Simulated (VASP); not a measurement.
# NbRu (Pm-3m) in VASP: a series of runs

The runs below take NbRu through electric field gradients, with PBEsol.

All numbers are computed with VASP 6.6.1; they aren't measurements. Logs are shortened: lines on timing, memory, paths and dates and some standing lists are left out, and cuts for length are marked.

## 1. The cell of the first run

Symmetry: Pm-3m, No. 221, cubic system. The conventional cell has a = 3.163 Å, b = 3.163 Å, c = 3.163 Å, α = 90.00°, β = 90.00°, γ = 90.00°. Nb (site symmetry m-3m) has 8 Ru at 2.74 Å and 6 Nb at 3.16 Å within 3.6 Å. Within 3.6 Å of Ru (site symmetry m-3m) lie 8 Nb at 2.74 Å and 6 Ru at 3.16 Å.

## 2. Electric field gradients, PBEsol (15.82 Å³/atom)

Input file INCAR:

```
SYSTEM = NbRu
  PREC = Accurate
  ENCUT = 520
  EDIFF = 1E-8
  ISMEAR = -1
  SIGMA = 0.03
  LREAL = .FALSE.
  LASPH = .TRUE.
  NELM = 80
  ALGO = Normal
  ISIF = 2
  LWAVE = .FALSE.
  LCHARG = .FALSE.
  GGA = PS
  LEFG = .TRUE.
  NBANDS = 20
```

Input file KPOINTS:

```
Automatic mesh
0
G
  11 11 11
  0 0 0
```

Input file POSCAR:

```
NbRu
1.0
    3.1626302286      0.0000000000      0.0000000000
    0.0000000000      3.1626302286      0.0000000000
    0.0000000000      0.0000000000      3.1626302286
Nb Ru
1 1
Direct
    0.0000000000      0.0000000000      0.0000000000
    0.5000000000      0.5000000000      0.5000000000
```

Potentials or basis: VASP PAW PBE potentials, release 64 (Nb_sv, Ru_pv).

Command:

```sh
$ cat potpaw_PBE.64/Nb_sv/POTCAR potpaw_PBE.64/Ru_pv/POTCAR > POTCAR
$ mpirun -np 1 vasp_std > vasp.out
```

OUTCAR:

```text
SYSTEM = NbRu
   PREC = Accurate
   ENCUT = 520
   EDIFF = 1E-8
   ISMEAR = -1
   LREAL = .FALSE.
   LASPH = .TRUE.
   NELM = 80
   ISIF = 2
   GGA = PS

 ion  position               nearest neighbor table
   1  0.000  0.000  0.000-   2 2.74   2 2.74   2 2.74   2 2.74   2 2.74   2 2.74   2 2.74   2 2.74

   2  0.500  0.500  0.500-   1 2.74   1 2.74   1 2.74   1 2.74   1 2.74   1 2.74   1 2.74   1 2.74

  LATTYP: Found a simple cubic cell.
 ALAT       =     3.1626302286

  Lattice vectors:

 A1 = (   3.1626302286,   0.0000000000,   0.0000000000)
 A2 = (   0.0000000000,   3.1626302286,   0.0000000000)
 A3 = (   0.0000000000,   0.0000000000,   3.1626302286)

Analysis of symmetry for initial positions (statically):
=====================================================================
 Subroutine PRICEL returns:
 Original cell was already a primitive cell.

 Routine SETGRP: Setting up the symmetry group for a
 simple cubic supercell.

 Subroutine GETGRP returns: Found 48 space group operations
 (whereof 48 operations were pure point group operations)
 out of a pool of 48 trial point group operations.

The static configuration has the point symmetry O_h .

Analysis of symmetry for dynamics (positions and initial velocities):
=====================================================================
 Subroutine PRICEL returns:
 Original cell was already a primitive cell.

 Routine SETGRP: Setting up the symmetry group for a
 simple cubic supercell.

 Subroutine GETGRP returns: Found 48 space group operations
 (whereof 48 operations were pure point group operations)
 out of a pool of 48 trial point group operations.

The dynamic configuration has the point symmetry O_h .

 Subroutine INISYM returns: Found 48 space group operations
 (whereof 48 operations are pure point group operations),
 and found     1 'primitive' translations

----------------------------------------------------------------------------------------

                                     Primitive cell

  volume of cell :      31.6334

  direct lattice vectors                    reciprocal lattice vectors
     3.162630229  0.000000000  0.000000000     0.316192513  0.000000000  0.000000000
     0.000000000  3.162630229  0.000000000     0.000000000  0.316192513  0.000000000
     0.000000000  0.000000000  3.162630229     0.000000000  0.000000000  0.316192513

  length of vectors
     3.162630229  3.162630229  3.162630229     0.316192513  0.316192513  0.316192513

  position of ions in fractional coordinates (direct lattice)
     0.000000000  0.000000000  0.000000000
     0.500000000  0.500000000  0.500000000

  ion indices of the primitive-cell ions
   primitive index   ion index
                 1           1
                 2           2

----------------------------------------------------------------------------------------

 KPOINTS: Automatic mesh

Automatic generation of k-mesh.
 Grid dimensions read from file:
 generate k-points for:   11   11   11

 Generating k-lattice:

  Cartesian coordinates                     Fractional coordinates (reciprocal lattice)
     0.028744774  0.000000000  0.000000000     0.090909091  0.000000000  0.000000000
     0.000000000  0.028744774  0.000000000     0.000000000  0.090909091  0.000000000
     0.000000000  0.000000000  0.028744774     0.000000000  0.000000000  0.090909091

  Length of vectors
     0.028744774  0.028744774  0.028744774

  Shift w.r.t. Gamma in fractional coordinates (k-lattice)
     0.000000000  0.000000000  0.000000000

 Subroutine IBZKPT returns following result:
 ===========================================

 Found     56 irreducible k-points:

 Following reciprocal coordinates:
            Coordinates               Weight
  0.000000  0.000000  0.000000      1.000000
  0.090909  0.000000  0.000000      6.000000
  0.181818  0.000000  0.000000      6.000000
  0.272727  0.000000  0.000000      6.000000
  0.363636  0.000000  0.000000      6.000000
  0.454545  0.000000  0.000000      6.000000
[... 16 lines left out ...]
  0.181818  0.090909  0.090909     24.000000
  0.272727  0.090909  0.090909     24.000000
 [... further k-points ...]
   k-points           NKPTS =     56   k-points in BZ     NKDIM =     56   number of bands    NBANDS=     20
   number of dos      NEDOS =    301   number of ions     NIONS =      2
   total plane-waves  NPLWV =  13824
   dimension x,y,z NGX =    24 NGY =   24 NGZ =   24
   dimension x,y,z NGXF=    48 NGYF=   48 NGZF=   48
   ions per type =               1   1
   NGX,Y,Z   is equivalent  to a cutoff of  12.62, 12.62, 12.62 a.u.
   NGXF,Y,Z  is equivalent  to a cutoff of  25.23, 25.23, 25.23 a.u.
 SYSTEM =  NbRu
   PREC   = accura    normal or accurate (medium, high low for compatibility)
   ISTART =      0    job   : 0-new  1-cont  2-samecut
   ICHARG =      2    charge: 1-file 2-atom 10-const
   ISPIN  =      1    spin polarized calculation?
   LNONCOLLINEAR =      F non collinear calculations
   LSORBIT =      F    spin-orbit coupling
   LASPH  =      T    aspherical Exc in radial PAW
   ENCUT  =  520.0 eV  38.22 Ry    6.18 a.u.   5.88  5.88  5.88*2*pi/ulx,y,z
   NELM   =     80;   NELMIN=  2; NELMDL= -5     # of ELM steps
   EDIFF  = 0.1E-07   stopping-criterion for ELM
   LREAL  =      F    real-space projection
   EDIFFG = 0.1E-06   stopping-criterion for IOM
   NSW    =      0    number of steps for IOM
   IBRION =     -1    ionic relax: 0-MD 1-quasi-New 2-CG
   NFREE  =      0    steps in history (QN), initial steepest desc. (CG)
   ISIF   =      2    stress and relaxation
   ISYM   =      2    0-nonsym 1-usesym 2-fastsym
   POTIM  = 0.5000    time-step for ionic-motion
   TEBEG  =    0.0;   TEEND  =   0.0 temperature during run
   PSTRESS=    0.0 pullay stress
   NELECT =      27.0000    total number of electrons
   NUPDOWN=      -1.0000    fix difference up-down
   EMIN   =  10.00;   EMAX   =-10.00  energy-range for DOS
   EFERMI =   0.00;   METHOD = LEGACY
   ISMEAR =    -1;   SIGMA  =   0.03  broadening in eV -4-tet -1-fermi 0-gaus
   EFERMI_NEDOS =   21; number of points for ismear=-14 and -15
   IALGO  =     38    algorithm
   IMIX   =      4    mixing-type and parameters
     AMIX     =   0.40;   BMIX     =  1.00
     AMIX_MAG =   1.60;   BMIX_MAG =  1.00
  volume/ion in A,a.u.               =      15.82       106.74
  Fermi-wavevector in a.u.,A,eV,Ry     =   1.552915  2.934584 32.811059  2.411545
  Thomas-Fermi vector in A             =   2.657221
   LORBIT       =      0    0 simple, 1 ext, 2 COOP (PROOUT), +10 PAW based schemes
   GGA     = PS    functional components
   LHFCALC =     F    Hartree Fock is set to
   AEXX    =    0.0000 exact exchange contribution
   IVDW    =     0    specifies the selected vdW correction
   LEPSILON=     F    determine dielectric tensor
   LRPA    =     F    only Hartree local field effects (RPA)
 non-spin polarized calculation
  energy-cutoff  :      520.00
  volume of cell :       31.63
 maximum number of plane-waves:       874
 NGX is ok and might be reduce to    24
   NGX = 11   NGY = 11   NGZ = 11

 number of electron      26.9999993 magnetization

 Free energy of the ion-electron system (eV)
  ---------------------------------------------------
  ext. energy  EPLUGINS =         0.00000000
  ---------------------------------------------------
  free energy    TOTEN  =       -21.41894572 eV

  energy without entropy =      -21.41064402  energy(sigma->0) =      -21.41479487

 E-fermi :  12.5214     XC(G=0): -13.3463

 val. band max:       12.5210262727   @ k =   0.3636   0.1818   0.0000
 cond. band min:      12.5407847437   @ k =   0.4545   0.3636   0.3636
 fundamental gap:      0.0197584709
 Fermi energy:        12.5213811351

 k-point     1 :       0.0000    0.0000    0.0000
  band No.  band energies     occupation
      1     -42.9690      2.00000
      2     -30.5420      2.00000
      3     -30.5420      2.00000
      4     -30.5420      2.00000
      5     -18.8507      2.00000
      6     -18.8507      2.00000
[... 12 lines left out ...]
     19      20.9218      0.00000
     20      20.9218      0.00000

 k-point     2 :       0.0909    0.0000    0.0000
  band No.  band energies     occupation
      1     -42.9668      2.00000
      2     -30.5493      2.00000
      3     -30.5407      2.00000
      4     -30.5407      2.00000
      5     -18.8853      2.00000
      6     -18.8503      2.00000
[... 12 lines left out ...]
     19      20.3946      0.00000
     20      21.5942      0.00000

 k-point     3 :       0.1818    0.0000    0.0000
  band No.  band energies     occupation
      1     -42.9609      2.00000
      2     -30.5688      2.00000
      3     -30.5373      2.00000
      4     -30.5373      2.00000
      5     -18.9771      2.00000
      6     -18.8491      2.00000
[... 12 lines left out ...]
     19      19.1804      0.00000
     20      22.8568      0.00000

 k-point     4 :       0.2727    0.0000    0.0000
  band No.  band energies     occupation
      1     -42.9532      2.00000
      2     -30.5943      2.00000
      3     -30.5328      2.00000
      4     -30.5328      2.00000
      5     -19.0955      2.00000
      6     -18.8475      2.00000
[... 12 lines left out ...]
     19      17.8798      0.00000
     20      22.8280      0.00000

 k-point     5 :       0.3636    0.0000    0.0000
  band No.  band energies     occupation
      1     -42.9460      2.00000
      2     -30.6175      2.00000
      3     -30.5287      2.00000
      4     -30.5287      2.00000
      5     -19.2024      2.00000
      6     -18.8461      2.00000
[... 12 lines left out ...]
     19      17.0038      0.00000
     20      22.8280      0.00000
[... 353 lines left out ...]
      6     -19.1657      2.00000
[... 12 lines left out ...]
     19      16.3662      0.00000
     20      23.0230      0.00000

 k-point    22 :       0.0909    0.0909    0.0909
  band No.  band energies     occupation
      1     -42.9622      2.00000
      2     -30.5492      2.00000
      3     -30.5492      2.00000
      4     -30.5431      2.00000
      5     -18.8948      2.00000
      6     -18.8771      2.00000
[... 12 lines left out ...]
     19      21.4238      0.00000
     20      21.4238      0.00000

 k-point    23 :       0.1818    0.0909    0.0909
  band No.  band energies     occupation
      1     -42.9561      2.00000
      2     -30.5686      2.00000
      3     -30.5456      2.00000
      4     -30.5421      2.00000
      5     -18.9738      2.00000
      6     -18.8811      2.00000
[... 12 lines left out ...]
     19      20.1866      0.00000
     20      22.6967      0.00000

 k-point    24 :       0.2727    0.0909    0.0909
  band No.  band energies     occupation
      1     -42.9479      2.00000
      2     -30.5950      2.00000
      3     -30.5410      2.00000
      4     -30.5397      2.00000
      5     -19.0871      2.00000
      6     -18.8749      2.00000
[... 12 lines left out ...]
     19      18.7245      0.00000
     20      22.8747      0.00000

 [... further k-points ...]

------------------------ aborting loop because EDIFF is reached ----------------------------------------

  FORCE on cell =-STRESS in cart. coord.  units (eV):
  Direction    XX          YY          ZZ          XY          YZ          ZX
  --------------------------------------------------------------------------------------
  -------------------------------------------------------------------------------------
  Total       -1.1282708     -1.1282708     -1.1282708      0.0000000      0.0000000     -0.0000000
  in kB      -57.1450569    -57.1450569    -57.1450569      0.0000000      0.0000000     -0.0000000
  external PRESSURE =     -57.1450569 kB  Pullay stress =       0.0000000 kB

 VOLUME and BASIS-vectors are now :
 -----------------------------------------------------------------------------
  energy-cutoff  :      520.00
  volume of cell :       31.63
      direct lattice vectors                 reciprocal lattice vectors
     3.162630229  0.000000000  0.000000000     0.316192513  0.000000000  0.000000000
     0.000000000  3.162630229  0.000000000     0.000000000  0.316192513  0.000000000
     0.000000000  0.000000000  3.162630229     0.000000000  0.000000000  0.316192513

 POSITION                                       TOTAL-FORCE (eV/Angst)
 -----------------------------------------------------------------------------------
      0.00000      0.00000      0.00000         0.000000      0.000000      0.000000
      1.58132      1.58132      1.58132         0.000000      0.000000      0.000000
 -----------------------------------------------------------------------------------
    total drift:                                0.000000      0.000000     -0.000000

  FREE ENERGIE OF THE ION-ELECTRON SYSTEM (eV)
  ---------------------------------------------------
  free  energy   TOTEN  =       -21.4189457155 eV

  energy  without entropy=      -21.4106440231  energy(sigma->0) =      -21.41479487

 Electric field gradients (V/A^2)
---------------------------------------------------------------------
 ion       V_xx      V_yy      V_zz      V_xy      V_xz      V_yz
---------------------------------------------------------------------
   1      -0.000    -0.000    -0.000     0.000    -0.000    -0.000
   2       0.000     0.000     0.000    -0.000    -0.000    -0.000
---------------------------------------------------------------------

 Electric field gradients after diagonalization (V/A^2)
 (convention: |V_zz| > |V_xx| > |V_yy|)
----------------------------------------------------------------------
 ion       V_xx      V_yy      V_zz     asymmetry (V_yy - V_xx)/ V_zz
----------------------------------------------------------------------
   1      -0.000    -0.000    -0.000      -0.612
   2       0.000     0.000     0.000      -0.067
----------------------------------------------------------------------

           NMR quadrupolar parameters

 Cq : quadrupolar parameter    Cq=e*Q*V_zz/h
 eta: asymmetry parameters     (V_yy - V_xx)/ V_zz
 Q  : nuclear electric quadrupole moment in mb (millibarn)
----------------------------------------------------------------------
 ion       Cq(MHz)       eta       Q (mb)
----------------------------------------------------------------------
   1      -0.000      -0.612       1.000
   2       0.000      -0.067       1.000
----------------------------------------------------------------------
```

Run time: 37 s. Hardware: 1 thread of Intel Xeon 8259CL, shared host; peak memory 0.16 GiB.

Results:

- Free energy: -21.4189 eV
- Pressure: -5.7 GPa
- Band gap on the k mesh: zero (an odd number of electrons rules out a gap without spin polarisation)
- Largest electric field gradient by atom: zero within the noise of the run

Caveat: the cell stands under tension; the PAW data sets were made with another functional, which shifts forces and pressure a little.

[end of part 1 of 3]
